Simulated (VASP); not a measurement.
# Li (Im-3m) in VASP: a series of runs

One crystal, Li, is run at these levels: BLYP, RPBE, revPBE; tasks: single point.

Program: VASP 6.6.1. These are calculated values, not measurements. Logs are shortened: lines on timing, memory, paths and dates and some standing lists are left out, and cuts for length are marked.

## 1. Starting point

It takes space group Im-3m (No. 229, cubic). The conventional cell has a = 3.421 Å, b = 3.421 Å, c = 3.421 Å, α = 90.00°, β = 90.00°, γ = 90.00°. Li (site symmetry m-3m) has 8 Li at 2.96 Å as nearest neighbours.

## 2. Single point, BLYP

File INCAR:

```
SYSTEM = Li
PREC = Accurate
ENCUT = 520
EDIFF = 1E-6
ISMEAR = -1
SIGMA = 0.05
LREAL = .False.
LASPH = .True.
NELM = 80
ALGO = Normal
ISIF = 2
LWAVE = .False.
LCHARG = .False.
GGA = B5
ALDAX = 1.0
AGGAX = 1.0
AGGAC = 1.0
ALDAC = 0.0
NBANDS = 8
```

File KPOINTS:

```
Automatic mesh
0
Gamma
  11 11 11
  0 0 0
```

File POSCAR:

```
Li
1.0
   -1.7106775215      1.7106775215      1.7106775215
    1.7106775215     -1.7106775215      1.7106775215
    1.7106775215      1.7106775215     -1.7106775215
Li
1
Direct
    0.0000000000      0.0000000000      0.0000000000
```

Potentials or basis: VASP PAW PBE potentials, release 64 (Li_sv).

Started as:

```bash
cat potpaw_PBE.64/Li_sv/POTCAR > POTCAR
mpirun -np 1 vasp_std > vasp.out
```

OUTCAR:

```text
SYSTEM = Li
   PREC = Accurate
   ENCUT = 520
   EDIFF = 1E-6
   ISMEAR = -1
   LREAL = .False.
   LASPH = .True.
   NELM = 80
   ISIF = 2
   GGA = B5

 ion  position               nearest neighbor table
   1  0.000  0.000  0.000-

  LATTYP: Found a body centered cubic cell.
 ALAT       =     3.4213550430

  Lattice vectors:

 A1 = (  -1.7106775215,   1.7106775215,   1.7106775215)
 A2 = (   1.7106775215,  -1.7106775215,   1.7106775215)
 A3 = (   1.7106775215,   1.7106775215,  -1.7106775215)

Analysis of symmetry for initial positions (statically):
=====================================================================
 Subroutine PRICEL returns:
 Original cell was already a primitive cell.

 Routine SETGRP: Setting up the symmetry group for a
 body centered cubic supercell.

 Subroutine GETGRP returns: Found 48 space group operations
 (whereof 48 operations were pure point group operations)
 out of a pool of 48 trial point group operations.

The static configuration has the point symmetry O_h .

Analysis of symmetry for dynamics (positions and initial velocities):
=====================================================================
 Subroutine PRICEL returns:
 Original cell was already a primitive cell.

 Routine SETGRP: Setting up the symmetry group for a
 body centered cubic supercell.

 Subroutine GETGRP returns: Found 48 space group operations
 (whereof 48 operations were pure point group operations)
 out of a pool of 48 trial point group operations.

The dynamic configuration has the point symmetry O_h .

 Subroutine INISYM returns: Found 48 space group operations
 (whereof 48 operations are pure point group operations),
 and found     1 'primitive' translations

----------------------------------------------------------------------------------------

                                     Primitive cell

  volume of cell :      20.0246

  direct lattice vectors                    reciprocal lattice vectors
    -1.710677522  1.710677522  1.710677522     0.000000000  0.292281855  0.292281855
     1.710677522 -1.710677522  1.710677522     0.292281855  0.000000000  0.292281855
     1.710677522  1.710677522 -1.710677522     0.292281855  0.292281855  0.000000000

  length of vectors
     2.962980383  2.962980383  2.962980383     0.413348964  0.413348964  0.413348964

  position of ions in fractional coordinates (direct lattice)
     0.000000000  0.000000000  0.000000000

  ion indices of the primitive-cell ions
   primitive index   ion index
                 1           1

----------------------------------------------------------------------------------------

 KPOINTS: Automatic mesh

Automatic generation of k-mesh.
 Grid dimensions read from file:
 generate k-points for:   11   11   11

 Generating k-lattice:

  Cartesian coordinates                     Fractional coordinates (reciprocal lattice)
     0.000000000  0.026571078  0.026571078     0.090909091  0.000000000  0.000000000
     0.026571078  0.000000000  0.026571078     0.000000000  0.090909091  0.000000000
     0.026571078  0.026571078  0.000000000     0.000000000  0.000000000  0.090909091

  Length of vectors
     0.037577179  0.037577179  0.037577179

  Shift w.r.t. Gamma in fractional coordinates (k-lattice)
     0.000000000  0.000000000  0.000000000

 Subroutine IBZKPT returns following result:
 ===========================================

 Found     56 irreducible k-points:

 Following reciprocal coordinates:
            Coordinates               Weight
  0.000000  0.000000  0.000000      1.000000
  0.090909  0.000000  0.000000     12.000000
  0.181818  0.000000  0.000000     12.000000
  0.272727  0.000000  0.000000     12.000000
  0.363636  0.000000  0.000000     12.000000
  0.454545  0.000000  0.000000     12.000000
[... 16 lines left out ...]
  0.272727  0.181818  0.090909     48.000000
  0.363636  0.181818  0.090909     24.000000
 [... further k-points ...]
   k-points           NKPTS =     56   k-points in BZ     NKDIM =     56   number of bands    NBANDS=      8
   number of dos      NEDOS =    301   number of ions     NIONS =      1
   total plane-waves  NPLWV =  13824
   dimension x,y,z NGX =    24 NGY =   24 NGZ =   24
   dimension x,y,z NGXF=    48 NGYF=   48 NGZF=   48
   ions per type =               1
   NGX,Y,Z   is equivalent  to a cutoff of  13.47, 13.47, 13.47 a.u.
   NGXF,Y,Z  is equivalent  to a cutoff of  26.93, 26.93, 26.93 a.u.
 SYSTEM =  Li
   PREC   = accura    normal or accurate (medium, high low for compatibility)
   ISTART =      0    job   : 0-new  1-cont  2-samecut
   ICHARG =      2    charge: 1-file 2-atom 10-const
   ISPIN  =      1    spin polarized calculation?
   LNONCOLLINEAR =      F non collinear calculations
   LSORBIT =      F    spin-orbit coupling
   LASPH  =      T    aspherical Exc in radial PAW
   ENCUT  =  520.0 eV  38.22 Ry    6.18 a.u.   5.51  5.51  5.51*2*pi/ulx,y,z
   NELM   =     80;   NELMIN=  2; NELMDL= -5     # of ELM steps
   EDIFF  = 0.1E-05   stopping-criterion for ELM
   LREAL  =      F    real-space projection
   EDIFFG = 0.1E-04   stopping-criterion for IOM
   NSW    =      0    number of steps for IOM
   IBRION =     -1    ionic relax: 0-MD 1-quasi-New 2-CG
   NFREE  =      0    steps in history (QN), initial steepest desc. (CG)
   ISIF   =      2    stress and relaxation
   ISYM   =      2    0-nonsym 1-usesym 2-fastsym
   POTIM  = 0.5000    time-step for ionic-motion
   TEBEG  =    0.0;   TEEND  =   0.0 temperature during run
   PSTRESS=    0.0 pullay stress
   NELECT =       3.0000    total number of electrons
   NUPDOWN=      -1.0000    fix difference up-down
   EMIN   =  10.00;   EMAX   =-10.00  energy-range for DOS
   EFERMI =   0.00;   METHOD = LEGACY
   ISMEAR =    -1;   SIGMA  =   0.05  broadening in eV -4-tet -1-fermi 0-gaus
   EFERMI_NEDOS =   21; number of points for ismear=-14 and -15
   IALGO  =     38    algorithm
   IMIX   =      4    mixing-type and parameters
     AMIX     =   0.40;   BMIX     =  1.00
     AMIX_MAG =   1.60;   BMIX_MAG =  1.00
  volume/ion in A,a.u.               =      20.02       135.13
  Fermi-wavevector in a.u.,A,eV,Ry     =   0.869482  1.643082 10.285983  0.755998
  Thomas-Fermi vector in A             =   1.988310
   LORBIT       =      0    0 simple, 1 ext, 2 COOP (PROOUT), +10 PAW based schemes
   GGA     = B5    functional components
   LHFCALC =     F    Hartree Fock is set to
   AEXX    =    0.0000 exact exchange contribution
   IVDW    =     0    specifies the selected vdW correction
   LEPSILON=     F    determine dielectric tensor
   LRPA    =     F    only Hartree local field effects (RPA)
 non-spin polarized calculation
  energy-cutoff  :      520.00
  volume of cell :       20.02
 maximum number of plane-waves:       555
 NGX is ok and might be reduce to    24
   NGX = 11   NGY = 11   NGZ = 11

 number of electron       3.0000003 magnetization

 Free energy of the ion-electron system (eV)
  ---------------------------------------------------
  ext. energy  EPLUGINS =         0.00000000
  ---------------------------------------------------
  free energy    TOTEN  =        -1.57322815 eV

  energy without entropy =       -1.56944231  energy(sigma->0) =       -1.57133523

 E-fermi :   1.0948     XC(G=0):  -6.6779

 val. band max:        1.0783697445   @ k =   0.4545   0.0000   0.0000
 cond. band min:       1.2743486590   @ k =   0.1818   0.1818   0.1818
 fundamental gap:      0.1959789145
 Fermi energy:         1.0948298660

 k-point     1 :       0.0000    0.0000    0.0000
  band No.  band energies     occupation
      1     -46.1322      2.00000
      2      -2.4735      2.00000
      3      15.4934      0.00000
      4      15.4936      0.00000
      5      15.4936      0.00000
      6      20.6751      0.00000
      7      20.6751      0.00000
      8      20.6751      0.00000

 k-point     2 :       0.0909    0.0000    0.0000
  band No.  band energies     occupation
      1     -46.1306      2.00000
      2      -2.3173      2.00000
      3      14.5096      0.00000
      4      14.8196      0.00000
      5      15.2450      0.00000
      6      18.8487      0.00000
      7      19.1080      0.00000
      8      20.6303      0.00000

 k-point     3 :       0.1818    0.0000    0.0000
  band No.  band energies     occupation
      1     -46.1265      2.00000
      2      -1.8485      2.00000
      3      11.9466      0.00000
      4      13.6132      0.00000
      5      14.5949      0.00000
      6      17.4517      0.00000
      7      17.9492      0.00000
      8      20.4524      0.00000

 k-point     4 :       0.2727    0.0000    0.0000
  band No.  band energies     occupation
      1     -46.1210      2.00000
      2      -1.0710      2.00000
      3       9.1027      0.00000
      4      12.5445      0.00000
      5      13.8358      0.00000
      6      16.1913      0.00000
      7      17.8510      0.00000
      8      21.0563      0.00000

 k-point     5 :       0.3636    0.0000    0.0000
  band No.  band energies     occupation
      1     -46.1160      2.00000
      2      -0.0185      2.00000
      3       6.5703      0.00000
      4      11.7924      0.00000
      5      13.2302      0.00000
      6      15.3479      0.00000
      7      18.0465      0.00000
      8      22.1736      0.00000
[... 177 lines left out ...]
 k-point    22 :       0.1818    0.1818    0.0909
  band No.  band energies     occupation
      1     -46.1157      2.00000
      2       0.1813      2.00000
      3       7.6724      0.00000
      4       8.9104      0.00000
      5      10.9035      0.00000
      6      20.0418      0.00000
      7      20.2242      0.00000
      8      23.4537      0.00000

 k-point    23 :       0.2727    0.1818    0.0909
  band No.  band energies     occupation
      1     -46.1127      2.00000
      2       1.3855      0.00596
      3       5.6337      0.00000
      4       8.0886      0.00000
      5      10.5227      0.00000
      6      20.5126      0.00000
      7      21.0553      0.00000
      8      24.3177      0.00000

 k-point    24 :       0.3636    0.1818    0.0909
  band No.  band energies     occupation
      1     -46.1117      2.00000
      2       2.3042      0.00000
      3       4.3814      0.00000
      4       7.8602      0.00000
      5      10.3964      0.00000
      6      20.5865      0.00000
      7      21.4811      0.00000
      8      24.9089      0.00000

 [... further k-points ...]
[... 5 lines left out ...]
  --------------------------------------------------------------------------------------
  -------------------------------------------------------------------------------------
  Total       -0.0117245     -0.0117245     -0.0117245      0.0000000      0.0000000     -0.0000000
  in kB       -0.9380812     -0.9380812     -0.9380812      0.0000000      0.0000000     -0.0000000
  external PRESSURE =      -0.9380812 kB  Pullay stress =       0.0000000 kB

 VOLUME and BASIS-vectors are now :
 -----------------------------------------------------------------------------
  energy-cutoff  :      520.00
  volume of cell :       20.02
      direct lattice vectors                 reciprocal lattice vectors
    -1.710677522  1.710677522  1.710677522     0.000000000  0.292281855  0.292281855
     1.710677522 -1.710677522  1.710677522     0.292281855  0.000000000  0.292281855
     1.710677522  1.710677522 -1.710677522     0.292281855  0.292281855  0.000000000

 POSITION                                       TOTAL-FORCE (eV/Angst)
 -----------------------------------------------------------------------------------
      0.00000      0.00000      0.00000         0.000000      0.000000     -0.000000
 -----------------------------------------------------------------------------------
    total drift:                               -0.000000      0.000000     -0.000000

  FREE ENERGIE OF THE ION-ELECTRON SYSTEM (eV)
  ---------------------------------------------------
  free  energy   TOTEN  =        -1.5732281489 eV

  energy  without entropy=       -1.5694423134  energy(sigma->0) =       -1.57133523
```

It took 5.1 s on 1 thread of Intel Xeon Platinum 8488C (Sapphire Rapids), shared host; peak memory 0.13 GiB.

Results:

* Free energy: -1.5732 eV
* Band gap on the k mesh: none (metal or under the smearing width)

Levels at points of the mesh, in eV from the Fermi level:
| k point | band 1 | band 2 | band 3 | band 4 | band 5 | band 6 | band 7 |
| --- | --- | --- | --- | --- | --- | --- | --- |
| (0.00, 0.00, 0.00) | -47.23 | -3.57 | 14.40 | 14.40 | 14.40 | 19.58 | 19.58 |

Caveat: the cutoff is under 1.25 times the usual one of these potentials, so pressure, stress and relaxed cells hold a basis-set (Pulay) error; the PAW data sets were made with another functional, which shifts forces and pressure a little.

[end of part 1 of 2]
